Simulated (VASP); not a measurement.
# CaGaSiH: interstitial H from one void to a neighbouring one, part 4 of 4

How hard is this move in CaGaSiH: interstitial H from one void to a neighbouring one? Both ends are relaxed first, then a band of images between them. The start is a cell from a database of measured crystal structures.

VASP 6.6.1; PBEsol; plane waves and PAW (Ga, Ca_pv, Si, H).

So far. Step 3 (Relax the start): The run ended after 7 ionic steps, 0.088 eV below its first step, once the forces on the free atoms met EDIFFG = -0.05. Step 4 (Relax the end): The run ended after 8 ionic steps, 0.043 eV below its first step, once the forces on the free atoms met EDIFFG = -0.05.

## (5) Nudged elastic band

Images on a straight line between the ends relax across the path, while springs keep them spaced along it.

INCAR reads:

```
SYSTEM = Ca4Ga4Si4H5
PREC = Normal
ENCUT = 280
EDIFF = 1E-05
NELM = 120
ISMEAR = 1
SIGMA = 0.15
LREAL = Auto
ALGO = Fast
GGA = PS
NBANDS = 49
LWAVE = .FALSE.
LCHARG = .FALSE.
IMAGES = 3
SPRING = -5
IBRION = 1
POTIM = 0.3
NSW = 60
EDIFFG = -0.05
ISYM = 0
ISIF = 0
```

POSCAR reads:

```
Ca4Ga4Si4H5
1.0
   -6.1183391399      3.5324247494      4.5828855085
    6.1183391399     -3.5324247494      4.5828855085
    2.0394463799      3.5324247494     -4.5828855085
Ga Ca Si H
4 4 4 5
Direct
    0.2763352017      0.2745266314      0.9985029766
    0.7733783098      0.7734057215      0.9976545599
    0.7749200420      0.2747250656      0.4992356162
    0.2767364079      0.7775912670      0.5038659657
    0.8305917187      0.6634669254      0.4997633390
    0.3289576415      0.1627208785      0.4973804567
    0.3330352612      0.6664523272      0.9986425070
    0.8313573318      0.1638370391      0.0003275081
    0.3811756884      0.5477613174      0.4971228985
    0.8816677789      0.0475089350      0.4979351789
    0.8817644632      0.5487545076      0.0007464232
    0.3825327655      0.0490723594      0.0015423538
    0.4673165040      0.4690627252      0.9954441643
    0.9666569735      0.9671372742      0.9962247921
    0.9699294832      0.4698508752      0.5010398831
    0.4676548917      0.9671011214      0.4973231602
    0.0884518003      0.4225114331      0.0068387919
```

KPOINTS reads:

```
Automatic mesh
0
Gamma
4 4 4
0 0 0
```

00/POSCAR reads:

```
Ca4Ga4Si4H5
1.0
   -6.1183391399      3.5324247494      4.5828855085
    6.1183391399     -3.5324247494      4.5828855085
    2.0394463799      3.5324247494     -4.5828855085
Ga Ca Si H
4 4 4 5
Direct
    0.2763352017      0.2745266314      0.9985029766
    0.7733783098      0.7734057215      0.9976545599
    0.7749200420      0.2747250656      0.4992356162
    0.2767364079      0.7775912670      0.5038659657
    0.8305917187      0.6634669254      0.4997633390
    0.3289576415      0.1627208785      0.4973804567
    0.3330352612      0.6664523272      0.9986425070
    0.8313573318      0.1638370391      0.0003275081
    0.3811756884      0.5477613174      0.4971228985
    0.8816677789      0.0475089350      0.4979351789
    0.8817644632      0.5487545076      0.0007464232
    0.3825327655      0.0490723594      0.0015423538
    0.4673165040      0.4690627252      0.9954441643
    0.9666569735      0.9671372742      0.9962247921
    0.9699294832      0.4698508752      0.5010398831
    0.4676548917      0.9671011214      0.4973231602
    0.0884518003      0.4225114331      0.0068387919
```

01/POSCAR reads:

```
Ca4Ga4Si4H5
1.0
   -6.1183391399      3.5324247494      4.5828855085
    6.1183391399     -3.5324247494      4.5828855085
    2.0394463799      3.5324247494     -4.5828855085
Ga Ca Si H
4 4 4 5
Direct
    0.2763643290      0.2750804812      0.9999616808
    0.7732497812      0.7736055316      0.9973498370
    0.7745252854      0.2741809112      0.4995713052
    0.2761140553      0.7765417427      0.5030882440
    0.8306576412      0.6632844184      0.4998867900
    0.3298708790      0.1636270687      0.4982178804
    0.3322363615      0.6656532871      0.9991240375
    0.8310407633      0.1640367760      0.0004242264
    0.3808459707      0.5476556614      0.4979878563
    0.8817779613      0.0474301148      0.4985743256
    0.8816623349      0.5487198253      0.0006401399
    0.3823408270      0.0488091881      0.0014050288
    0.4674852987      0.4686064560      0.9963991082
    0.9675605038      0.9678932170      0.9978873330
    0.9696265644      0.4692347854      0.5012092838
    0.4673005015      0.9672432522      0.4980504016
    0.0866133720      0.5462327586      0.1293169984
```

02/POSCAR reads:

```
Ca4Ga4Si4H5
1.0
   -6.1183391399      3.5324247494      4.5828855085
    6.1183391399     -3.5324247494      4.5828855085
    2.0394463799      3.5324247494     -4.5828855085
Ga Ca Si H
4 4 4 5
Direct
    0.2763934564      0.2756343311      1.0014203850
    0.7731212526      0.7738053418      0.9970451140
    0.7741305288      0.2736367569      0.4999069942
    0.2754917026      0.7754922184      0.5023105223
    0.8307235638      0.6631019113      0.5000102409
    0.3307841165      0.1645332589      0.4990553041
    0.3314374618      0.6648542470      0.9996055680
    0.8307241947      0.1642365129      0.0005209448
    0.3805162531      0.5475500054      0.4988528140
    0.8818881437      0.0473512946      0.4992134722
    0.8815602066      0.5486851430      0.0005338566
    0.3821488884      0.0485460168      0.0012677038
    0.4676540934      0.4681501868      0.9973540522
    0.9684640340      0.9686491597      0.9995498739
    0.9693236456      0.4686186956      0.5013786846
    0.4669461112      0.9673853830      0.4987776429
    0.0847749438      0.6699540842      0.2517952050
```

03/POSCAR reads:

```
Ca4Ga4Si4H5
1.0
   -6.1183391399      3.5324247494      4.5828855085
    6.1183391399     -3.5324247494      4.5828855085
    2.0394463799      3.5324247494     -4.5828855085
Ga Ca Si H
4 4 4 5
Direct
    0.2764225838      0.2761881809      1.0028790892
    0.7729927239      0.7740051520      0.9967403911
    0.7737357723      0.2730926026      0.5002426833
    0.2748693500      0.7744426941      0.5015328006
    0.8307894863      0.6629194042      0.5001336918
    0.3316973540      0.1654394492      0.4998927278
    0.3306385621      0.6640552068      1.0000870985
    0.8304076262      0.1644362497      0.0006176631
    0.3801865354      0.5474443493      0.4997177718
    0.8819983261      0.0472724745      0.4998526189
    0.8814580784      0.5486504608      0.0004275734
    0.3819569499      0.0482828454      0.0011303789
    0.4678228880      0.4676939177      0.9983089962
    0.9693675643      0.9694051024      1.0012124148
    0.9690207269      0.4680026057      0.5015480853
    0.4665917210      0.9675275138      0.4995048842
    0.0829365155      0.7936754097      0.3742734115
```

04/POSCAR reads:

```
Ca4Ga4Si4H5
1.0
   -6.1183391399      3.5324247494      4.5828855085
    6.1183391399     -3.5324247494      4.5828855085
    2.0394463799      3.5324247494     -4.5828855085
Ga Ca Si H
4 4 4 5
Direct
    0.2764517111      0.2767420308      1.0043377934
    0.7728641953      0.7742049621      0.9964356682
    0.7733410157      0.2725484482      0.5005783723
    0.2742469974      0.7733931698      0.5007550789
    0.8308554088      0.6627368972      0.5002571428
    0.3326105915      0.1663456394      0.5007301515
    0.3298396624      0.6632561667      1.0005686290
    0.8300910576      0.1646359866      0.0007143814
    0.3798568177      0.5473386933      0.5005827296
    0.8821085085      0.0471936543      0.5004917656
    0.8813559501      0.5486157785      0.0003212901
    0.3817650114      0.0480196741      0.0009930539
    0.4679916827      0.4672376485      0.9992639401
    0.9702710946      0.9701610452      1.0028749557
    0.9687178081      0.4673865159      0.5017174860
    0.4662373308      0.9676696446      0.5002321256
    0.0810980872      0.9173967352      0.4967516180
```

PAW data sets: Ga, Ca_pv, Si and H (PBE family, release 64).

Launch:

```bash
$ mpirun -np 3 vasp_std
```

The program printed:

```text
[banner, memory and clock lines left out]
running    3 mpi-ranks, on    1 nodes
 each image running on    1 cores
[...]
01/POSCAR found :  4 types and      17 ions
 [... a notice as in an earlier step ...]

 LDA part: xc-table for (Slater+PW92), standard interpolation
[...]
00/POSCAR found :  4 types and      17 ions
[...]
04/POSCAR found :  4 types and      17 ions
 POSCAR, INCAR and KPOINTS ok, starting setup
[...]
entering main loop
       N       E                     dE             d eps       ncg     rms          rms(c)
DAV:   1     0.528513251590E+03    0.52851E+03   -0.14440E+04  3963   0.117E+03
DAV:   2     0.422438744324E+02   -0.48627E+03   -0.46387E+03  3528   0.392E+02
DAV:   3    -0.605147753876E+02   -0.10276E+03   -0.99083E+02  4448   0.150E+02
DAV:   4    -0.670806002854E+02   -0.65658E+01   -0.64979E+01  5304   0.445E+01
[...]
RMM:  11    -0.658838992238E+02   -0.66883E-04   -0.65677E-04  5446   0.941E-02    0.232E-02
RMM:  12    -0.658839063032E+02   -0.70794E-05   -0.13620E-04  4851   0.426E-02    0.155E-02
RMM:  13    -0.658839096256E+02   -0.33224E-05   -0.39989E-05  3432   0.237E-02
   1 F= -.65883910E+02 E0= -.65883013E+02  d E =-.658839E+02
[... from here on, the cycles between the ionic steps are left out ...]
   2 F= -.66101872E+02 E0= -.66101560E+02  d E =-.217963E+00
[...]
WARNING in EDDRMM: call to ZHEGV failed, returncode =   8  4     27
[...]
WARNING in EDDRMM: call to ZHEGV failed, returncode =   6  3     27
   6 F= -.66191732E+02 E0= -.66191204E+02  d E =-.536355E-02
[...]
WARNING in EDDRMM: call to ZHEGV failed, returncode =   8  4     23
[...]
WARNING in EDDRMM: call to ZHEGV failed, returncode =   6  3     22
[...]
WARNING in EDDRMM: call to ZHEGV failed, returncode =   6  3     29
WARNING in EDDRMM: call to ZHEGV failed, returncode =   6  3     32
  11 F= -.66227717E+02 E0= -.66226667E+02  d E =-.864070E-02
[...]
WARNING in EDDRMM: call to ZHEGV failed, returncode =   6  3     29
  16 F= -.66265232E+02 E0= -.66263892E+02  d E =0.100179E-02
  21 F= -.66269122E+02 E0= -.66267789E+02  d E =0.107346E-01
  26 F= -.66276016E+02 E0= -.66274709E+02  d E =0.889627E-02
[...]
WARNING in EDDRMM: call to ZHEGV failed, returncode =   6  3     33
  31 F= -.66271823E+02 E0= -.66270500E+02  d E =-.785617E-02
[...]
WARNING in EDDRMM: call to ZHEGV failed, returncode =   6  3     28
[...]
WARNING in EDDRMM: call to ZHEGV failed, returncode =   6  3     27
  36 F= -.66278737E+02 E0= -.66277452E+02  d E =0.508695E-02
[...]
WARNING in EDDRMM: call to ZHEGV failed, returncode =   6  3     33
[...]
WARNING in EDDRMM: call to ZHEGV failed, returncode =   8  4     34
  41 F= -.66260860E+02 E0= -.66259521E+02  d E =-.101384E-02
[...]
WARNING in EDDRMM: call to ZHEGV failed, returncode =   6  3     20
  46 F= -.66253974E+02 E0= -.66252755E+02  d E =-.370541E-02
[...]
WARNING in EDDRMM: call to ZHEGV failed, returncode =   8  4     27
[...]
WARNING in EDDRMM: call to ZHEGV failed, returncode =   6  3     25
  51 F= -.66275219E+02 E0= -.66274421E+02  d E =-.508675E-02
[...]
WARNING in EDDRMM: call to ZHEGV failed, returncode =   6  3     34
  56 F= -.66286280E+02 E0= -.66285950E+02  d E =-.476249E-02
[...]
WARNING in EDDRMM: call to ZHEGV failed, returncode =   6  3     25
  59 F= -.66284704E+02 E0= -.66284288E+02  d E =-.145301E-02
  60 F= -.66285920E+02 E0= -.66285551E+02  d E =-.121632E-02
 BRION: g(F)=  0.224E-02 g(S)=  0.000E+00 retain N=  3 mean eig= 2.99
 eig:   4.348  4.348  0.266
```

It took 75 min on 3 MPI ranks of AMD EPYC 9R14 (Zen 4), shared host; peak memory 0.72 GiB.

OUTCAR, selected parts (step 5):

```text
  tangential force (eV/A)        -0.396641
  left and right image   1.286340  1.291993 A

  tangential force (eV/A)        -0.391087
  left and right image   1.290069  1.295091 A

 k-point     1 :       0.0000    0.0000    0.0000
  band No.  band energies     occupation
    ...
     29       2.3347      2.00000
     30       3.2796      2.00000
     31       3.4172      2.00000
     32       3.4807      2.00000
     33       4.3384      2.00000
     34       5.2331     -0.01813
     35       5.4347     -0.00003
     36       5.5014     -0.00000
     37       5.9173     -0.00000
     38       6.6533     -0.00000
    ...

 POSITION                                       TOTAL-FORCE (eV/Angst)
 -----------------------------------------------------------------------------------
      2.13522      3.52956     -2.07309         0.013512      0.014572      0.013364
      2.16953      3.52407      2.57471         0.003047      0.014521     -0.037356
     -1.95859      3.49213      2.49894         0.032934      0.018278     -0.045119
      4.20984      0.15609      2.43724         0.022064     -0.118638     -0.025175
      0.07853      2.34973      4.55984         0.027086      0.020764     -0.009212
      0.08095      2.37697     -0.09789         0.028658      0.005782      0.047082
      4.11198      2.39900      0.00584         0.007177      0.013009      0.039382
     -3.99842      2.38251      4.62350         0.012909     -0.005222     -0.085751
      2.08910      1.21749      1.93383         0.040828     -0.023579      0.023630
     -3.98231      4.71373      1.97266         0.019589      0.022230     -0.007941
     -1.89586      1.13611      6.46692         0.019401      0.087798     -0.023945
     -1.88466      1.19448      1.85691         0.000034     -0.007126      0.028119
      2.07847      3.56261     -0.29322         0.010063      0.012852      0.022737
      2.11907      3.53679      4.33435         0.017312      0.014547     -0.032468
[...]
-----------------------------------------------------------------------------------
    total drift:                               -0.014739     -0.004586     -0.011139

  FREE ENERGIE OF THE ION-ELECTRON SYSTEM (eV)
  ---------------------------------------------------
  free  energy   TOTEN  =       -66.2859200929 eV

  energy  without entropy=      -66.2848114708  energy(sigma->0) =      -66.28555055

  tangential force (eV/A)        -0.386830
  left and right image   1.293069  1.297574 A

[... 5 parts as in an earlier step ...]

[... 10 further parts left out ...]
[key lines of the parts left out:]
E-fermi :   4.9390
```

The band used up its steps before its forces met the threshold, so no barrier is taken from it.

## (6) What came out

- result: none

What this shows: The session ends without its result: «nudged elastic band» used up its steps.

[Lines on the potential files, build, host, timing and source positions are cut from VASP's logs without a mark.]

[Logs are printed without paths, hosts, clocks, repeated set-up lines and the standing remarks that a program may print on its own settings, such as how far it seeks lower states.]

[Hosts, paths, dates, database ids (printed as entryN), source tags and the programs' standing remarks are cut or masked in the printed files.]

[Runs that stopped without an error message from VASP are left out.]
